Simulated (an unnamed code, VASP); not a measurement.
**K2S in two plane-wave programs**

Wanted: the spread between two codes on one cell, functional and k mesh. The cell is taken from a series of VASP runs on this material, whose earlier steps may have relaxed, scaled or displaced it; both programs get it as it stands.

Program: the unnamed code. Level of theory: plane waves, with VASP 6.6.1 beside it; relaxation of cell and atoms at PBEsol and relaxation of cell and atoms at PBE. Results are calculated unless marked as measured.

**1. Starting point**

The structure is cubic, space group Fm-3m (No. 225). Conventional cell: a = 7.343 Å, b = 7.343 Å, c = 7.343 Å, α = 90.00°, β = 90.00°, γ = 90.00°. Nearest to K lie 4 S at 3.18 Å. S has 8 K at 3.18 Å nearest. Farther neighbours and most contacts between anions are not listed.

Structure file:

```cif
data_structure
_symmetry_space_group_name_H-M 'Fm-3m'
_symmetry_Int_Tables_number 225
_cell_length_a 7.3429
_cell_length_b 7.3429
_cell_length_c 7.3429
_cell_angle_alpha 90.000
_cell_angle_beta 90.000
_cell_angle_gamma 90.000
_cell_volume 395.91
loop_
_atom_site_label
_atom_site_type_symbol
_atom_site_symmetry_multiplicity
_atom_site_Wyckoff_symbol
_atom_site_fract_x
_atom_site_fract_y
_atom_site_fract_z
_atom_site_occupancy
K1 K 8 c 0.25000 0.25000 0.75000 1
S1 S 4 a 0.00000 0.00000 0.00000 1
```

**2. The unnamed code: relaxation of cell and atoms, PBEsol**

The unnamed code runs on its default PAW (the set named soft_2) files.

The relaxed volume is the usual yardstick between codes: its relative difference is about their pressure difference at one cell divided by the bulk modulus.

input.yaml reads:

```yaml
crystal:
  lattice:
    - [0.0, 3.6714300071, 3.6714300071]
    - [3.6714300071, 0.0, 3.6714300071]
    - [3.6714300071, 3.6714300071, 0.0]
  atoms:
    - { symbol: K, position: [0.75, 0.75, 0.75] }
    - { symbol: K, position: [0.25, 0.25, 0.25] }
    - { symbol: S, position: [0.0, 0.0, 0.0] }
hamiltonian:
  xc: pbesol
  pseudopotentials: { kind: paw }
kpoints:
  mp_grid: { grid: [6, 6, 6] }
scf:
  occupations: { method: gaussian, width: 0.03 }
relax:
  f_tol: 0.01
  max_steps: 60
  cell: { stress_tol: 0.05 }
output:
  forces: true
  stress: true
```

Launch:

```
dft run input.yaml --threads 4 --pin off --max-ram 9216MiB --backend cpu --events-out ev --progress --plain --runs-dir out
```

Numbers of over 12 decimals in the logs are rounded to 6 here.

The program printed:

```text
Engine: dft, aarch64-unknown-linux-gnu
Pseudopotentials: kind: paw
Pseudopotential: K, paw, valence charge 9, recommended cutoff 420 eV (normal), K.paw
Pseudopotential: S, paw, valence charge 6, recommended cutoff 420 eV (normal), S.paw
Functional definition: PBEsol
  exchange = pbesol_x
  correlation = pbesol_c
Crystal: 3 atoms, lattice volume = 98.977 Å³
Basis set: ecut = 420 eV, 1917 PW (Γ), exchange–correlation on 72×72×72 points (8 copies of the dense FFT grid, shifted against one another)
Bands: 16, of which v1, the nominal top of the filled ones, is band 12 counted from 1 (11 counted from 0)
Symmetry: 48 space group operations
Space group: Fm-3m (ITA 225), of the structure as read, at distance tolerance 4.6e-5 Å
k-points: 16 of 216
Non-local potential: K, projectors of the file, l = 0: 3, l = 1: 2, l = 2: 2
Non-local potential: S, projectors of the file, l = 0: 2, l = 1: 2, l = 2: 2
PAW form: soft (Blöchl's): semilocal exchange-correlation on the pseudo side does not see the compensation charge
PAW frozen core: K, regenerated for the run's functional, and the local potential with it (the file was generated under x = pbe(κ = 0.804, μ = 0.219515), c = pbe(β = 0.066725))
PAW frozen core: S, regenerated for the run's functional, and the local potential with it (the file was generated under x = pbe(κ = 0.804, μ = 0.219515), c = pbe(β = 0.066725))
PAW one-centre angular grid: K, 110 points (default); XC on 64 Gauss nodes
PAW one-centre angular grid: S, 110 points (default); XC on 64 Gauss nodes
Initial density: superposition of atomic densities (neutral atoms: chi_scale 0, normalization atom), corrected by the library's trained network
Initial wavefunctions: pseudopotential atomic-orbital guess
Functional: x = pbesol(κ = 0.804, μ = 0.123457), c = pbesol(β = 0.046)
SCF iter   1: F=—  HF=-3920.193349 eV  |F-HF|=—  |Δ(HF+E_count)|=         —  Δρ=2.74e-3  dr2=1.05e-2  ethr=1.77e-3  ⟨swp⟩=6.1  Hψ=1452  notcnv=0
preconditioner: auto → none  [insulator: Δε(μ)=2.291 eV  Ē_g=13.898 eV  σ=0.030 eV  W_gap=1.00  n_scr=14 (ndim 8)  ℏωp=16.7 eV  f_vac=0.134  D(μ)=0.00/eV (n_scr^D=0)  ε∞_Penn≈2.4]
SCF iter   2: F=—  HF=-3920.189015 eV  |F-HF|=—  |Δ(HF+E_count)|=   4.33e-3  Δρ=9.02e-4  dr2=6.01e-4  ethr=4.39e-5  ⟨swp⟩=2.1  Hψ=581  notcnv=0
SCF iter   3: F=—  HF=-3920.188883 eV  |F-HF|=—  |Δ(HF+E_count)|=   1.32e-4  Δρ=4.24e-4  dr2=1.21e-4  ethr=2.51e-6  ⟨swp⟩=2.1  Hψ=326  notcnv=0
SCF iter   4: F=—  HF=-3920.188878 eV  |F-HF|=—  |Δ(HF+E_count)|=   5.46e-6  Δρ=1.86e-4  dr2=2.21e-5  ethr=5.02e-7  ⟨swp⟩=2.0  Hψ=289  notcnv=0
SCF iter   5: F=—  HF=-3920.188866 eV  |F-HF|=—  |Δ(HF+E_count)|=   1.18e-5  Δρ=3.84e-5  dr2=9.47e-7  ethr=9.21e-8  ⟨swp⟩=2.2  Hψ=344  notcnv=0
SCF iter   6: F=-3920.188866 eV  HF=-3920.188866 eV  |F-HF|=1.15e-9  |Δ(HF+E_count)|=   2.35e-7  Δρ=4.33e-6  dr2=1.84e-8  ethr=4.17e-10  ⟨swp⟩=4.1  Hψ=897  notcnv=0
SCF 1 converged in 6 iterations: F = -3920.188866 eV  dr2 = 1.84e-8
  greatest PAW one-centre occupation: 0.987 electrons in one spin orbital (limit 2), on the K atom at site 1 (counted from 0), in its partial waves of l = 0
relax step   1: F+E_penalty+E_count = -3920.18886646 eV  Δ(F+E_penalty+E_count) = +0.000e0 eV  max|allowed force component| = 1.388e-17 eV/Å  Δτ_max = 0.0000 Å  P = -0.050 GPa  Ω = 98.977 Å³  (6 SCF iters, dr2 threshold 1.00e-7 eV, accepted)
[...]
relax step   2: F+E_penalty+E_count = -3920.18889934 eV  Δ(F+E_penalty+E_count) = -3.289e-5 eV  max|allowed force component| = 5.667e-17 eV/Å  Δτ_max = 0.0000 Å  P = -0.022 GPa  Ω = 98.835 Å³  energy of the carried Pulay correction = +9.077e-7 eV  (4 SCF iters, dr2 threshold 6.32e-9 eV, accepted)
[...]
relax step   3: F+E_penalty+E_count = -3920.18889781 eV  Δ(F+E_penalty+E_count) = +1.533e-6 eV  max|allowed force component| = 6.091e-17 eV/Å  Δτ_max = 0.0000 Å  P = -0.022 GPa  Ω = 98.835 Å³  stress off target by 2.17e-2 GPa  SCF on the basis re-selected at this cell (its energy is not comparable with the rows above)  (4 SCF iters)
basis re-selected at this cell: Δ(F+E_penalty+E_count) = +1.533e-6 eV, ΔP = -0.000 GPa vs the last step (what re-selecting the basis moved, of the pressure what is left beyond the Pulay correction that the steps carried, after the strain that the cell walked since its last selection, with what the two solves' SCF thresholds leave and, on support functions, any second-order correction that the steps lacked; it is no m [...]
SCF converged after 4 iterations
Free energy (F): -3920.188898 eV
Harris-Foulkes:  -3920.188898 eV  (|F-HF|=8.19e-12)
Internal energy: -3920.188898 eV  (E = F + TS)
E sigma→0 (E₀):  -3920.188898 eV
Fermi energy:    3.853790 eV
--- Per-component energies (eV) ---
  E_band       = -222.507458
  E_kinetic    = 615.150602
  E_local      = -1358.222683  (includes V_loc(G=0)·N_el)
  E_nonlocal   = 55.717560
  E_hartree    = 472.248740
  E_xc         = -363.909514
  E_vxc        = -415.832724  (∫ρ·V_xc dr)
  E_paw        = -2107.798796  (= ΣΔE_a)
  E_vpaw       = -63.817735  (= ΣTr[D̂ρ^β])
  E_aug_tail   = -0.000004  (compensation charges beyond the density's cutoff)
  E_ewald      = -1233.652523
  E_core_change = 0.277720  (= ΣΔE_core)
  E_smearing   = -0.000000  (= −TS)
  E_closure    = -0.000000  (closes the sum)
  Σ components = -3920.188898   (vs F -3920.188898, Δ=0.00e0)
--- Forces (eV/Å), atoms counted from 1 ---
  atom   1  K     -0.00000000    -0.00000000    -0.00000000
  atom   2  K      0.00000000     0.00000000     0.00000000
  atom   3  S     -0.00000000     0.00000000     0.00000000
  max |Σ_I F_I| component: 1.85e-17 eV/Å
--- Stress (GPa, compression-positive) ---
       -0.021657      -0.000000      -0.000000
       -0.000000      -0.021657      -0.000000
       -0.000000      -0.000000      -0.021657
  P = ⅓ Tr σ = -0.0217 GPa (-0.217 kbar)
--- Relaxed structure (2 steps of the walk, 2 accepted, 1 SCFs on fresh bases) ---
  F+E_penalty+E_count = -3920.18889781 eV   max|allowed force component| = 6.091e-17 eV/Å   (the final SCF, on the basis selected at the relaxed cell)
  cell:  # Å, volume = 98.8349 Å³
    - [0, 3.669669, 3.669669]
    - [3.669669, 0, 3.669669]
    - [3.669669, 3.669669, 0]
  atoms:
    - { symbol: K, position: [0.75, 0.75, 0.75] }
    - { symbol: K, position: [0.25, 0.25, 0.25] }
    - { symbol: S, position: [0, 0, 0] }
```

The job ended after 2.2 s (4 threads of Arm Neoverse N1, shared host; peak memory 0.35 GiB).

**3. VASP: relaxation of cell and atoms, PBEsol**

The same cell, functional, mesh and smearing now go to VASP, with its own data sets and cutoff.

Lines of VASP's logs that name or quote its potential files are left out.

INCAR reads:

```
SYSTEM = K2S
PREC = Accurate
ENCUT = 450
EDIFF = 1E-06
NELM = 100
ISMEAR = 0
SIGMA = 0.03
LREAL = .FALSE.
ALGO = Normal
GGA = PS
NBANDS = 18
LORBIT = 11
LWAVE = .FALSE.
LCHARG = .FALSE.
KPAR = 4
IBRION = 2
NSW = 50
ISIF = 3
EDIFFG = -0.006
```

POSCAR reads:

```
K2S
1.0
    0.0000000000      3.6714300071      3.6714300071
    3.6714300071      0.0000000000      3.6714300071
    3.6714300071      3.6714300071      0.0000000000
K S
2 1
Direct
    0.7500000000      0.7500000000      0.7500000000
    0.2500000000      0.2500000000      0.2500000000
    0.0000000000      0.0000000000      0.0000000000
```

KPOINTS reads:

```
Automatic mesh
0
Gamma
6 6 6
0 0 0
```

The projector-augmented-wave data sets are K_sv and S (PBE family, release 64).

Launch:

```
mpirun -np 4 vasp_std
```

The program printed:

```text
[banner, memory and clock lines left out]
running    4 mpi-ranks, on    1 nodes
 distrk:  each k-point on    1 cores,    4 groups
 distr:  one band on    1 cores,    1 groups

 POSCAR found type information on POSCAR K S
 POSCAR found :  2 types and       3 ions
|                                                                             |
|               ----> ADVICE to this user running VASP <----                  |
|                                                                             |
|     You enforced a specific xc type in the INCAR file but a different       |
|     [... a line on the potential file left out ...]
|     I HOPE YOU KNOW WHAT YOU ARE DOING!                                     |
|                                                                             |

 LDA part: xc-table for (Slater+PW92), standard interpolation
 POSCAR, INCAR and KPOINTS ok, starting setup
 FFT: planning ... GRIDC
 FFT: planning ... GRID_SOFT
 FFT: planning ... GRID
 WAVECAR not read
 entering main loop
       N       E                     dE             d eps       ncg     rms          rms(c)
DAV:   1     0.142816137284E+03    0.14282E+03   -0.10389E+04   576   0.104E+03
DAV:   2     0.108712030048E+01   -0.14173E+03   -0.13912E+03   624   0.297E+02
DAV:   3    -0.109107727658E+02   -0.11998E+02   -0.11962E+02  1024   0.670E+01
DAV:   4    -0.111871602540E+02   -0.27639E+00   -0.27627E+00   824   0.957E+00
DAV:   5    -0.111975496916E+02   -0.10389E-01   -0.10389E-01   936   0.131E+00    0.529E+00
DAV:   6    -0.993679494435E+01    0.12608E+01   -0.35489E+00   734   0.779E+00    0.486E+00
DAV:   7    -0.985701705510E+01    0.79778E-01   -0.91427E-01   732   0.334E+00    0.351E+00
DAV:   8    -0.987881669821E+01   -0.21800E-01   -0.30329E-01   640   0.225E+00    0.120E+00
DAV:   9    -0.985953938123E+01    0.19277E-01   -0.10499E-01   660   0.101E+00    0.498E-01
DAV:  10    -0.986397962381E+01   -0.44402E-02   -0.94827E-03   618   0.426E-01    0.170E-01
DAV:  11    -0.986341657526E+01    0.56305E-03   -0.42055E-03   786   0.209E-01    0.125E-01
DAV:  12    -0.986360989499E+01   -0.19332E-03   -0.12748E-03   620   0.112E-01    0.955E-02
DAV:  13    -0.986360644765E+01    0.34473E-05   -0.50620E-04   690   0.743E-02    0.208E-02
DAV:  14    -0.986360733121E+01   -0.88356E-06   -0.16435E-05   652   0.191E-02    0.426E-03
DAV:  15    -0.986360764386E+01   -0.31266E-06   -0.16453E-06   652   0.490E-03
   1 F= -.98636076E+01 E0= -.98636076E+01  d E =-.986361E+01
 curvature:   0.00 expect dE= 0.000E+00 dE for cont linesearch  0.000E+00
 trial: gam= 0.00000 g(F)=  0.379E-50 g(S)=  0.155E-05 ort = 0.000E+00 (trialstep = 0.100E+01)
 search vector abs. value=  0.155E-05
 reached required accuracy - stopping structural energy minimisation
```

Hardware: 4 MPI ranks of AMD EPYC 7R43 (Zen 3), shared host.

OUTCAR, selected parts (step 3):

```text
ion  position               nearest neighbor table
   1  0.750  0.750  0.750-   3 3.18   3 3.18   3 3.18   3 3.18   2 3.67   2 3.67   2 3.67   2 3.67
                             2 3.67   2 3.67
   2  0.250  0.250  0.250-   3 3.18   3 3.18   3 3.18   3 3.18   1 3.67   1 3.67   1 3.67   1 3.67
                             1 3.67   1 3.67
   3  0.000  0.000  0.000-   1 3.18   2 3.18   1 3.18   1 3.18   1 3.18   2 3.18   2 3.18   2 3.18

  LATTYP: Found a face centered cubic cell.
 ALAT       =     7.3428600142

 Subroutine GETGRP returns: Found 48 space group operations
 (whereof 48 operations were pure point group operations)

The static configuration has the point symmetry O_h .

 Found     16 irreducible k-points:

   k-points           NKPTS =     16   k-points in BZ     NKDIM =     16   number of bands    NBANDS=     18

   dimension x,y,z NGX =    36 NGY =   36 NGZ =   36
   dimension x,y,z NGXF=    72 NGYF=   72 NGZF=   72

   ENCUT  =  450.0 eV  33.07 Ry    5.75 a.u.   8.98  8.98  8.98*2*pi/ulx,y,z

   NELECT =      24.0000    total number of electrons

 k-points in reciprocal lattice and weights: Automatic mesh
   0.00000000  0.00000000  0.00000000       0.005
   0.16666667  0.00000000  0.00000000       0.037
   0.33333333  0.00000000  0.00000000       0.037
   0.50000000  0.00000000  0.00000000       0.019
   0.16666667  0.16666667  0.00000000       0.028
   0.33333333  0.16666667  0.00000000       0.111
   0.50000000  0.16666667  0.00000000       0.111
  -0.33333333  0.16666667  0.00000000       0.111
  -0.16666667  0.16666667  0.00000000       0.056
[...]
-0.33333333  0.33333333  0.16666667       0.111
  -0.33333333  0.50000000  0.16666667       0.056

 average (electrostatic) potential at core
       1 -36.4812       2 -36.4812       3 -89.0074

 E-fermi :  -0.2174

 k-point     1 :       0.0000    0.0000    0.0000
  band No.  band energies     occupation
    ...
      8     -12.7579      2.00000
      9      -9.9771      2.00000
     10      -0.5885      2.00000
     11      -0.5885      2.00000
     12      -0.5885      2.00000
     13       1.9748      0.00000
     14       5.0510      0.00000
     15       5.0510      0.00000
     16       7.1724      0.00000
     17       7.1724      0.00000
    ...

 k-point     2 :       0.1667    0.0000    0.0000
  band No.  band energies     occupation
    ...
      8     -12.7778      2.00000
      9      -9.9148      2.00000
     10      -0.7701      2.00000
     11      -0.5527      2.00000
     12      -0.5527      2.00000
     13       2.5390      0.00000
     14       5.0992      0.00000
     15       5.0992      0.00000
     16       6.5791      0.00000
     17       7.3122      0.00000
    ...

 k-point     3 :       0.3333    0.0000    0.0000
  band No.  band energies     occupation
    ...
      8     -12.8303      2.00000
      9      -9.7992      2.00000
     10      -0.9665      2.00000
     11      -0.4805      2.00000
     12      -0.4805      2.00000
     13       3.5699      0.00000
     14       5.2809      0.00000
     15       5.2809      0.00000
     16       5.5847      0.00000
     17       7.1843      0.00000
    ...

  Total        0.0056668      0.0056668      0.0056668     -0.0000000     -0.0000000      0.0000000
  in kB        0.0917309      0.0917309      0.0917309     -0.0000000     -0.0000000      0.0000000
  external PRESSURE =       0.0917309 kB  Pullay stress =       0.0000000 kB

  energy-cutoff  :      450.00
  volume of cell :       98.98
      direct lattice vectors                 reciprocal lattice vectors
     0.000000000  3.671430007  3.671430007    -0.136186717  0.136186717  0.136186717
     3.671430007  0.000000000  3.671430007     0.136186717 -0.136186717  0.136186717
     3.671430007  3.671430007  0.000000000     0.136186717  0.136186717 -0.136186717

 POSITION                                       TOTAL-FORCE (eV/Angst)
 -----------------------------------------------------------------------------------
      5.50715      5.50715      5.50715        -0.000000     -0.000000     -0.000000
      1.83572      1.83572      1.83572         0.000000      0.000000      0.000000
      0.00000      0.00000      0.00000         0.000000      0.000000      0.000000
 -----------------------------------------------------------------------------------
    total drift:                                0.000000      0.000000      0.000000

  FREE ENERGIE OF THE ION-ELECTRON SYSTEM (eV)
  ---------------------------------------------------
  free  energy   TOTEN  =        -9.8636076439 eV

  energy  without entropy=       -9.8636076439  energy(sigma->0) =       -9.86360764

 reached required accuracy - stopping structural energy minimisation

 total charge
# of ion       s       p       d       tot
------------------------------------------
    1        1.966   5.563   0.037   7.566
    2        1.966   5.563   0.037   7.566
    3        1.310   2.383   0.000   3.693
--------------------------------------------------
tot          5.242  13.509   0.075  18.826

[... 3 further parts left out ...]
```

CONTCAR:

```
K2S
   1.00000000000000
     0.0000000000000000    3.6714300071000001    3.6714300071000001
     3.6714300071000001    0.0000000000000000    3.6714300071000001
     3.6714300071000001    3.6714300071000001    0.0000000000000000
  K               S
     2     1
Direct
     0.7500000000000000    0.7500000000000000    0.7500000000000000
     0.2500000000000000    0.2500000000000000    0.2500000000000000
     0.0000000000000000    0.0000000000000000    0.0000000000000000
```

**4. Comparison**

Known differences besides the potentials themselves: both relaxations stop at a tolerance, which leaves soft axes loose, and VASP keeps its plane-wave basis; the cutoff is 420 eV in the unnamed code and 450 eV in VASP; the unnamed code makes its cores anew for this functional, VASP keeps those of its PBE data sets; VASP leaves aspherical gradient terms in its spheres out (LASPH is not set), the unnamed code keeps them; the unnamed code adds a Pulay correction to the stress that steers its cell, VASP none. Total energies have different zeros and are not compared.

Compared:

```csv
quantity,unnamed code,VASP,difference
volume (Å³),98.83,98.98,-0.14 %
"edge a after relaxation, in the typed setting (Å)",5.190,5.192,-0.05 %
```

The walks stopped with -0.02 GPa left in the unnamed code and 0.01 GPa in VASP; each walk ends within a tolerance, so the volume difference is uncertain by about these residues over the bulk modulus, most in soft cells.

(Part 1 of 2 ends here.)

[Lines on the potential files, build, host, timing and source positions are cut from VASP's logs without a mark.]

[Logs are printed without paths, hosts, clocks, repeated set-up lines and the standing remarks that a program may print on its own settings, such as how far it seeks lower states.]

[Hosts, paths, dates, database ids (printed as entryN), source tags and the programs' standing remarks are cut or masked in the printed files.]
